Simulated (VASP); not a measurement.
# Ca2CuS2O2 (P4/mmm) in VASP: notebook

Aim: see how the results for Ca2CuS2O2 move with the level of theory and the settings. Levels: RPBE, PBE+D3, r2SCAN. Tasks: single point, atomic charges.

Everything below comes from runs of VASP 6.6.1. Logs are shortened: lines on timing, memory, paths and dates and some standing lists are left out, and cuts for length are marked.

## Step 1: Starting point

The structure is tetragonal, space group P4/mmm (No. 123). The conventional cell has a = 3.862 Å, b = 3.862 Å, c = 7.745 Å, α = 90.00°, β = 90.00°, γ = 90.00°. Around Cu (site symmetry 4/mmm) lie 4 O at 1.93 Å. Around Ca (site symmetry 4mm) lie 4 O at 2.52 Å. Around S (site symmetry 4mm) lie 1 S at 2.14 Å. O (site symmetry mmm) has 2 Cu at 1.93 Å as nearest neighbours.

The cell comes from a database or a generator and needn't be the stable form of this composition.

## Step 2: Single point, RPBE

The input, INCAR:

```
ALGO = Normal ; EDIFF = 1E-6
ENCUT = 500 ; GGA = RP
ISIF = 2 ; ISMEAR = 0
LASPH = T ; LCHARG = F
LREAL = F ; LWAVE = F
NELM = 60 ; PREC = Accurate
SIGMA = 0.1
```

The input, KPOINTS:

```
k-points
0
Gamma
  7 7 4
```

The input, POSCAR:

```
Ca2CuS2O2
1.0
    3.8624990000      0.0000000000      0.0000000000
    0.0000000000      3.8624990000      0.0000000000
    0.0000000000      0.0000000000      7.7454740000
Cu Ca S O
1 2 2 2
Direct
    0.0000000000      0.0000000000      0.5000000000
    0.5000000000      0.5000000000      0.2918880000
    0.5000000000      0.5000000000      0.7081120000
    0.0000000000      0.0000000000      0.1383120000
    0.0000000000      0.0000000000      0.8616880000
    0.5000000000      0.0000000000      0.5000000000
    0.0000000000      0.5000000000      0.5000000000
```

Potentials or basis: VASP PAW PBE potentials, release 64 (Cu, Ca_pv, S, O).

Command:

```
> cat potpaw_PBE.64/Cu/POTCAR potpaw_PBE.64/Ca_pv/POTCAR potpaw_PBE.64/S/POTCAR potpaw_PBE.64/O/POTCAR > POTCAR
> mpirun -np 1 vasp_std > vasp.out
```

OUTCAR:

```text
EDIFF = 1E-6
   ENCUT = 500
   GGA = RP
   ISIF = 2
   ISMEAR = 0
   LASPH = T
   LREAL = F
   NELM = 60
   PREC = Accurate

 ion  position               nearest neighbor table
   1  0.000  0.000  0.500-   6 1.93   7 1.93   7 1.93   6 1.93   2 3.17   3 3.17   2 3.17   2 3.17
                             3 3.17   3 3.17   2 3.17   3 3.17
   2  0.500  0.500  0.292-   6 2.52   7 2.52   6 2.52   7 2.52   4 2.98   4 2.98   4 2.98   4 2.98
                             1 3.17   1 3.17   1 3.17   1 3.17   3 3.22
   3  0.500  0.500  0.708-   6 2.52   7 2.52   6 2.52   7 2.52   5 2.98   5 2.98   5 2.98   5 2.98
                             1 3.17   1 3.17   1 3.17   1 3.17   2 3.22
   4  0.000  0.000  0.138-   5 2.14   2 2.98   2 2.98   2 2.98   2 2.98
   5  0.000  0.000  0.862-   4 2.14   3 2.98   3 2.98   3 2.98   3 2.98
   6  0.500  0.000  0.500-   1 1.93   1 1.93   3 2.52   2 2.52   3 2.52   2 2.52
   7  0.000  0.500  0.500-   1 1.93   1 1.93   3 2.52   2 2.52   2 2.52   3 2.52

  LATTYP: Found a simple tetragonal cell.
 ALAT       =     3.8624990000
 C/A-ratio  =     2.0053012311

  Lattice vectors:

 A1 = (   3.8624990000,   0.0000000000,   0.0000000000)
 A2 = (   0.0000000000,   3.8624990000,   0.0000000000)
 A3 = (   0.0000000000,   0.0000000000,   7.7454740000)

Analysis of symmetry for initial positions (statically):
=====================================================================
 Subroutine PRICEL returns:
 Original cell was already a primitive cell.

 Routine SETGRP: Setting up the symmetry group for a
 simple tetragonal supercell.

 Subroutine GETGRP returns: Found 16 space group operations
 (whereof 16 operations were pure point group operations)
 out of a pool of 16 trial point group operations.

The static configuration has the point symmetry D_4h.

Analysis of symmetry for dynamics (positions and initial velocities):
=====================================================================
 Subroutine PRICEL returns:
 Original cell was already a primitive cell.

 Routine SETGRP: Setting up the symmetry group for a
 simple tetragonal supercell.

 Subroutine GETGRP returns: Found 16 space group operations
 (whereof 16 operations were pure point group operations)
 out of a pool of 16 trial point group operations.

The dynamic configuration has the point symmetry D_4h.

 Subroutine INISYM returns: Found 16 space group operations
 (whereof 16 operations are pure point group operations),
 and found     1 'primitive' translations

----------------------------------------------------------------------------------------

                                     Primitive cell

  volume of cell :     115.5539

  direct lattice vectors                    reciprocal lattice vectors
     3.862499000  0.000000000  0.000000000     0.258899743  0.000000000  0.000000000
     0.000000000  3.862499000  0.000000000     0.000000000  0.258899743  0.000000000
     0.000000000  0.000000000  7.745474000     0.000000000  0.000000000  0.129107657

  length of vectors
     3.862499000  3.862499000  7.745474000     0.258899743  0.258899743  0.129107657

  position of ions in fractional coordinates (direct lattice)
     0.000000000  0.000000000  0.500000000
     0.500000000  0.500000000  0.291888000
     0.500000000  0.500000000  0.708112000
     0.000000000  0.000000000  0.138312000
     0.000000000  0.000000000  0.861688000
     0.500000000  0.000000000  0.500000000
     0.000000000  0.500000000  0.500000000

  ion indices of the primitive-cell ions
   primitive index   ion index
                 1           1
                 2           2
                 3           3
                 4           4
                 5           5
                 6           6
                 7           7

----------------------------------------------------------------------------------------

 KPOINTS: k-points

Automatic generation of k-mesh.
 Grid dimensions read from file:
 generate k-points for:    7    7    4

 Generating k-lattice:

[... 55 lines left out ...]
      1     -16.8848      2.00000
      2     -16.4984      2.00000
      3     -16.4494      2.00000
      4     -16.4342      2.00000
      5     -16.4292      2.00000
      6     -16.4090      2.00000
[... 22 lines left out ...]
     29       8.1296      0.00000
     30       9.1121      0.00000

 k-point     3 :       0.2857    0.0000    0.0000
  band No.  band energies     occupation
      1     -16.8375      2.00000
      2     -16.6029      2.00000
      3     -16.4854      2.00000
      4     -16.4441      2.00000
      5     -16.4226      2.00000
      6     -16.4042      2.00000
[... 22 lines left out ...]
     29       8.8994      0.00000
     30       9.1899      0.00000

 k-point     4 :       0.4286    0.0000    0.0000
  band No.  band energies     occupation
      1     -16.7816      2.00000
      2     -16.7006      2.00000
      3     -16.5259      2.00000
      4     -16.4399      2.00000
      5     -16.4173      2.00000
      6     -16.4003      2.00000
[... 22 lines left out ...]
     29       8.6848      0.00000
     30       9.6892      0.00000

 k-point     5 :       0.1429    0.1429    0.0000
  band No.  band energies     occupation
      1     -16.8670      2.00000
      2     -16.4952      2.00000
      3     -16.4941      2.00000
      4     -16.4338      2.00000
      5     -16.4292      2.00000
      6     -16.4264      2.00000
[... 22 lines left out ...]
     29       8.4017      0.00000
     30       9.3708      0.00000
[... 526 lines left out ...]
     29       8.1227      0.00000
     30       8.6160      0.00000

 k-point    22 :       0.1429    0.0000    0.5000
  band No.  band energies     occupation
      1     -16.8774      2.00000
      2     -16.4963      2.00000
      3     -16.4487      2.00000
      4     -16.4403      2.00000
      5     -16.4347      2.00000
      6     -16.4097      2.00000
[... 22 lines left out ...]
     29       8.4802      0.00000
     30       8.9426      0.00000

 k-point    23 :       0.2857    0.0000    0.5000
  band No.  band energies     occupation
      1     -16.8316      2.00000
      2     -16.5984      2.00000
      3     -16.4886      2.00000
      4     -16.4435      2.00000
      5     -16.4313      2.00000
      6     -16.4048      2.00000
[... 22 lines left out ...]
     29       9.1394      0.00000
     30       9.3337      0.00000

 k-point    24 :       0.4286    0.0000    0.5000
  band No.  band energies     occupation
      1     -16.7759      2.00000
      2     -16.6956      2.00000
      3     -16.5302      2.00000
      4     -16.4393      2.00000
      5     -16.4249      2.00000
      6     -16.4009      2.00000
[... 22 lines left out ...]
     29       8.9915      0.00000
     30       9.0836      0.00000

 [... further k-points ...]
[... 5 lines left out ...]
  --------------------------------------------------------------------------------------
  -------------------------------------------------------------------------------------
  Total        2.5214374      2.5214374      1.6880674      0.0000000     -0.0000000     -0.0000000
  in kB       34.9602079     34.9602079     23.4053746      0.0000000     -0.0000000     -0.0000000
  external PRESSURE =      31.1085968 kB  Pullay stress =       0.0000000 kB

 VOLUME and BASIS-vectors are now :
 -----------------------------------------------------------------------------
  energy-cutoff  :      500.00
  volume of cell :      115.55
      direct lattice vectors                 reciprocal lattice vectors
     3.862499000  0.000000000  0.000000000     0.258899743  0.000000000  0.000000000
     0.000000000  3.862499000  0.000000000     0.000000000  0.258899743  0.000000000
     0.000000000  0.000000000  7.745474000     0.000000000  0.000000000  0.129107657

 POSITION                                       TOTAL-FORCE (eV/Angst)
 -----------------------------------------------------------------------------------
      0.00000      0.00000      3.87274         0.000000      0.000000      0.000000
      1.93125      1.93125      2.26081         0.000000      0.000000      0.007662
      1.93125      1.93125      5.48466        -0.000000     -0.000000     -0.007662
      0.00000      0.00000      1.07129         0.000000      0.000000     -0.096942
      0.00000      0.00000      6.67418         0.000000      0.000000      0.096942
      1.93125      0.00000      3.87274         0.000000      0.000000      0.000000
      0.00000      1.93125      3.87274         0.000000      0.000000      0.000000
 -----------------------------------------------------------------------------------
    total drift:                                0.000000      0.000000      0.000000

  FREE ENERGIE OF THE ION-ELECTRON SYSTEM (eV)
  ---------------------------------------------------
  free  energy   TOTEN  =       -34.4361711597 eV

  energy  without entropy=      -34.4238385673  energy(sigma->0) =      -34.43000486
```

Wall time 1.7 min (1 thread of AMD EPYC 7R13 (Zen 3), shared host); peak memory 0.23 GiB.

Results:

* Free energy: -34.4362 eV
* Pressure: 3.1 GPa
* Largest force: 0.097 eV/Å
* Band gap on the k mesh: none (metal or under the smearing width)

Forces on the atoms (eV/Å):
```
Cu   0.000  0.000  0.000
Ca   0.000  0.000  0.008
Ca   0.000  0.000 -0.008
S    0.000  0.000 -0.097
S    0.000  0.000  0.097
O    0.000  0.000  0.000
O    0.000  0.000  0.000
```

Levels at points of the mesh, in eV from the Fermi level:
```csv
k point,band 24,band 25,band 26,band 27,band 28,band 29
"(0.00, 0.00, 0.00)",-1.66,-0.09,-0.09,2.20,2.87,3.44
"(0.00, 0.00, 0.50)",-1.79,-0.08,-0.08,1.29,3.20,3.84
```

Caveat: the PAW data sets were made with another functional, which shifts forces and pressure a little; an odd number of electrons without spin polarisation forces a metal; a magnetic or distorted state may lie lower; the run has no spin polarisation; semilocal functionals often make such compounds metallic where correlation or magnetic order opens a gap, which also shifts bond lengths. With open d or f shells a metallic result of RPBE can be an artefact of self-interaction; +U or a hybrid may open a gap.

## Step 3: Single point, RPBE

The input, run.py:

```python
from ase.calculators.vasp import Vasp
from ase.dft.bandgap import bandgap
from ase.io import read

atoms = read('Ca2CuS2O2.cif')
calc = Vasp(
    directory='calc',
    xc='rpbe',
    pp='PBE',
    setups='minimal',
    prec='Accurate',
    encut=500,
    ediff=1e-06,
    ismear=0,
    sigma=0.1,
    lreal=False,
    lasph=True,
    nelm=80,
    algo='Normal',
    isif=2,
    lwave=False,
    lcharg=False,
    kpts=[7, 7, 4],
    gamma=True,
    nbands=34,
)
atoms.calc = calc

print('energy (eV):', atoms.get_potential_energy())
print('free energy (eV):', atoms.get_potential_energy(force_consistent=True))
print('forces (eV/A):')
print(atoms.get_forces())
print('stress (eV/A^3, Voigt):', atoms.get_stress())
print('Fermi level (eV):', calc.get_fermi_level())
gap, top, bottom = bandgap(calc)
print('band gap (eV):', gap, 'from (spin, k, band)', top, 'to', bottom)
```

The input, Ca2CuS2O2.cif:

```cif
data_Ca2CuS2O2
_cell_length_a 3.86249900
_cell_length_b 3.86249900
_cell_length_c 7.74547400
_cell_angle_alpha 90.00000000
_cell_angle_beta 90.00000000
_cell_angle_gamma 90.00000000
_space_group_name_H-M_alt 'P1'
_space_group_name_Hall 'P 1'
_space_group_IT_number 1
loop_
_space_group_symop_operation_xyz
'x,y,z'
loop_
_atom_site_label
_atom_site_type_symbol
_atom_site_symmetry_multiplicity
_atom_site_Wyckoff_symbol
_atom_site_fract_x
_atom_site_fract_y
_atom_site_fract_z
_atom_site_occupancy
Cu1 Cu 1 a 0.0000000000 0.0000000000 0.5000000000 1
Ca1 Ca 1 a 0.5000000000 0.5000000000 0.2918880000 1
Ca2 Ca 1 a 0.5000000000 0.5000000000 0.7081120000 1
S1 S 1 a 0.0000000000 0.0000000000 0.1383120000 1
S2 S 1 a 0.0000000000 0.0000000000 0.8616880000 1
O1 O 1 a 0.5000000000 0.0000000000 0.5000000000 1
O2 O 1 a 0.0000000000 0.5000000000 0.5000000000 1
```

Potentials or basis: VASP PAW PBE potentials, release 64 (Cu, Ca_pv, S, O).

Command:

```
> python run.py
```

It took 2 min on 1 thread of AMD EPYC 7R13 (Zen 3), shared host; peak memory 0.24 GiB.

The run converged. Its results:

- Free energy: -34.4362 eV
- Pressure: 3.2 GPa
- Largest force: 0.098 eV/Å
- Band gap on the k mesh: none (metal or under the smearing width)

Forces on the atoms (eV/Å):
```
Cu   0.000  0.000  0.000
Ca   0.000  0.000  0.008
Ca   0.000  0.000 -0.008
S    0.000  0.000 -0.098
S    0.000  0.000  0.098
O    0.000  0.000  0.000
O    0.000  0.000  0.000
```

Stress tensor (GPa, compression positive):
```
3.58 0.00 0.00
0.00 3.58 0.00
0.00 0.00 2.42
```

Levels at points of the mesh, in eV from the Fermi level:
```
           k point  band 23  band 24  band 25  band 26  band 27  band 28  band 29  band 30
(0.00, 0.00, 0.00)    -1.66    -1.66    -0.09    -0.09     2.20     2.87     3.44     4.60
(0.00, 0.00, 0.50)    -1.78    -1.78    -0.08    -0.08     1.29     3.20     3.84     4.33
```

Caveat: the PAW data sets were made with another functional, which shifts forces and pressure a little; an odd number of electrons without spin polarisation forces a metal; a magnetic or distorted state may lie lower; the run has no spin polarisation; semilocal functionals often make such compounds metallic where correlation or magnetic order opens a gap, which also shifts bond lengths.

## Step 4: Single point, PBE+D3

run.py: that of step 3 with these lines changed.

```diff
@@ -4,17 +4,17 @@
 
-atoms = read('Ca2CuS2O2.cif')
+atoms = read('POSCAR')
 calc = Vasp(
     directory='calc',
-    xc='rpbe',
+    xc='pbe',
     pp='PBE',
-    setups='minimal',
+    setups='recommended',
     prec='Accurate',
-    encut=500,
+    encut=520,
     ediff=1e-06,
     ismear=0,
-    sigma=0.1,
+    sigma=0.05,
     lreal=False,
     lasph=True,
-    nelm=80,
-    algo='Normal',
+    nelm=100,
+    algo='Fast',
     isif=2,
@@ -22,5 +22,6 @@
     lcharg=False,
+    ivdw=11,
     kpts=[7, 7, 4],
     gamma=True,
-    nbands=34,
+    nbands=36,
 )
```

POSCAR is that of step 2.

Potentials or basis: VASP PAW PBE potentials, release 64 (Cu, Ca_sv, S, O).

Command:

```
> python run.py
```

Run time: 7.7 min. Hardware: 1 thread of AMD EPYC 7R13 (Zen 3), shared host; peak memory 0.28 GiB.

Results (log left out):

```
Free energy                : -38.1805 eV
Pressure                   : -1.6 GPa
Largest force              : 0.151 eV/Å
Band gap on the k mesh     : none (metal or under the smearing width)
Dispersion energy per atom : -0.182 eV
```

Forces on the atoms (eV/Å):
```
Cu   0.000  0.000  0.000
Ca   0.000  0.000  0.151
Ca   0.000  0.000 -0.151
S    0.000  0.000 -0.032
S    0.000  0.000  0.032
O    0.000  0.000  0.000
O    0.000  0.000  0.000
```

Stress tensor (GPa, compression positive):
```
-1.55  0.00  0.00
 0.00 -1.55  0.00
 0.00  0.00 -1.84
```

Levels at points of the mesh, in eV from the Fermi level:
| k point | band 26 | band 27 | band 28 | band 29 | band 30 | band 31 |
| --- | --- | --- | --- | --- | --- | --- |
| (0.00, 0.00, 0.00) | -1.63 | -0.04 | -0.04 | 2.21 | 2.68 | 3.39 |
| (0.00, 0.00, 0.50) | -1.76 | -0.02 | -0.02 | 1.28 | 2.99 | 3.79 |

Caveat: an odd number of electrons without spin polarisation forces a metal; a magnetic or distorted state may lie lower; the run has no spin polarisation; semilocal functionals often make such compounds metallic where correlation or magnetic order opens a gap, which also shifts bond lengths; pairwise dispersion overbinds metals, which lowers pressure and volume.

## Step 5: Atomic charges, r2SCAN

The input, INCAR:

```
PREC = Accurate
ENCUT = 520
EDIFF = 1E-6
ISMEAR = 0
SIGMA = 0.05
LREAL = F
LASPH = T
NELM = 100
ALGO = Normal
ISIF = 2
LWAVE = F
LCHARG = T
METAGGA = R2SCAN
LMIXTAU = T
LORBIT = 11
LELF = T
LVHAR = T
NBANDS = 30
```

The input, KPOINTS:

```
Automatic mesh
0
Gamma
  7 7 4
```

POSCAR is that of step 4.

Command:

```
> cat potpaw_PBE.64/Cu/POTCAR potpaw_PBE.64/Ca_sv/POTCAR potpaw_PBE.64/S/POTCAR potpaw_PBE.64/O/POTCAR > POTCAR
> mpirun -np 1 vasp_std > vasp.out
```

Run time: 7.3 min. Hardware: 1 thread of AMD EPYC 7R13 (Zen 3), shared host; peak memory 0.28 GiB.

Results (log left out):

| Property | Result |
| --- | --- |
| Free energy | -65.5562 eV |
| Pressure | -2.0 GPa |
| Largest force | 0.224 eV/Å |
| Band gap on the k mesh | none (metal or under the smearing width) |
| Valence electrons inside the program's atomic spheres | Cu 9.98; Ca 8.10; S 3.71; O 5.02 |

Forces on the atoms (eV/Å):
```
Cu   0.000  0.000  0.000
Ca   0.000  0.000  0.224
Ca   0.000  0.000 -0.224
S    0.000  0.000 -0.125
S    0.000  0.000  0.125
O    0.000  0.000  0.000
O    0.000  0.000  0.000
```

Levels at points of the mesh, in eV from the Fermi level:
```
           k point  band 26  band 27  band 28  band 29  band 30
(0.00, 0.00, 0.00)    -1.82    -0.14    -0.14     2.38     2.93
(0.00, 0.00, 0.50)    -1.95    -0.12    -0.12     1.51     3.23
```

Caveat: the PAW data sets were made with another functional, which shifts forces and pressure a little; an odd number of electrons without spin polarisation forces a metal; a magnetic or distorted state may lie lower; the run has no spin polarisation; semilocal functionals often make such compounds metallic where correlation or magnetic order opens a gap, which also shifts bond lengths.

## Step 6: The reference run

An earlier run on the cell as given: functional PBE; potentials or basis VASP PAW PBE potentials, release 64 (Cu, Ca_sv, S, O); cutoff 520 eV; k mesh 7 × 7 × 4; occupations fermi-dirac, width 0.05 eV; no spin polarisation.

* Pressure: 0.3 GPa
* Largest force: 0.154 eV/Å
* Band gap on the k mesh: none (metal or under the smearing width)

## Step 7: Overview

```csv
task,level,potentials or basis,cutoff (eV),smearing,other keys,gap on the mesh (eV),pressure (GPa),largest force (eV/Å)
single point,RPBE,"VASP PAW PBE potentials, release 64 (Cu, Ca_pv, S, O)",500,gaussian 0.1 eV,-,none,3.2,0.10
single point,PBE+D3,"VASP PAW PBE potentials, release 64 (Cu, Ca_sv, S, O)",520,gaussian 0.05 eV,-,none,-1.6,0.15
atomic charges,r2SCAN,"VASP PAW PBE potentials, release 64 (Cu, Ca_sv, S, O)",520,gaussian 0.05 eV,NBANDS = 30,none,-2.0,0.22
single point,PBE,"VASP PAW PBE potentials, release 64 (Cu, Ca_sv, S, O)",520,fermi-dirac 0.05 eV,-,none,0.3,0.15
```

Alike in all rows: no spin polarisation; cell as given; k mesh 7 × 7 × 4.

Caveats: an odd number of electrons without spin polarisation forces a metal; a magnetic or distorted state may lie lower; the run has no spin polarisation; semilocal functionals often make such compounds metallic where correlation or magnetic order opens a gap, which also shifts bond lengths; the PAW data sets were made with another functional, which shifts forces and pressure a little (some runs); pairwise dispersion overbinds metals, which lowers pressure and volume (some runs).

Absolute energies hang on the potentials; compare differences alone.
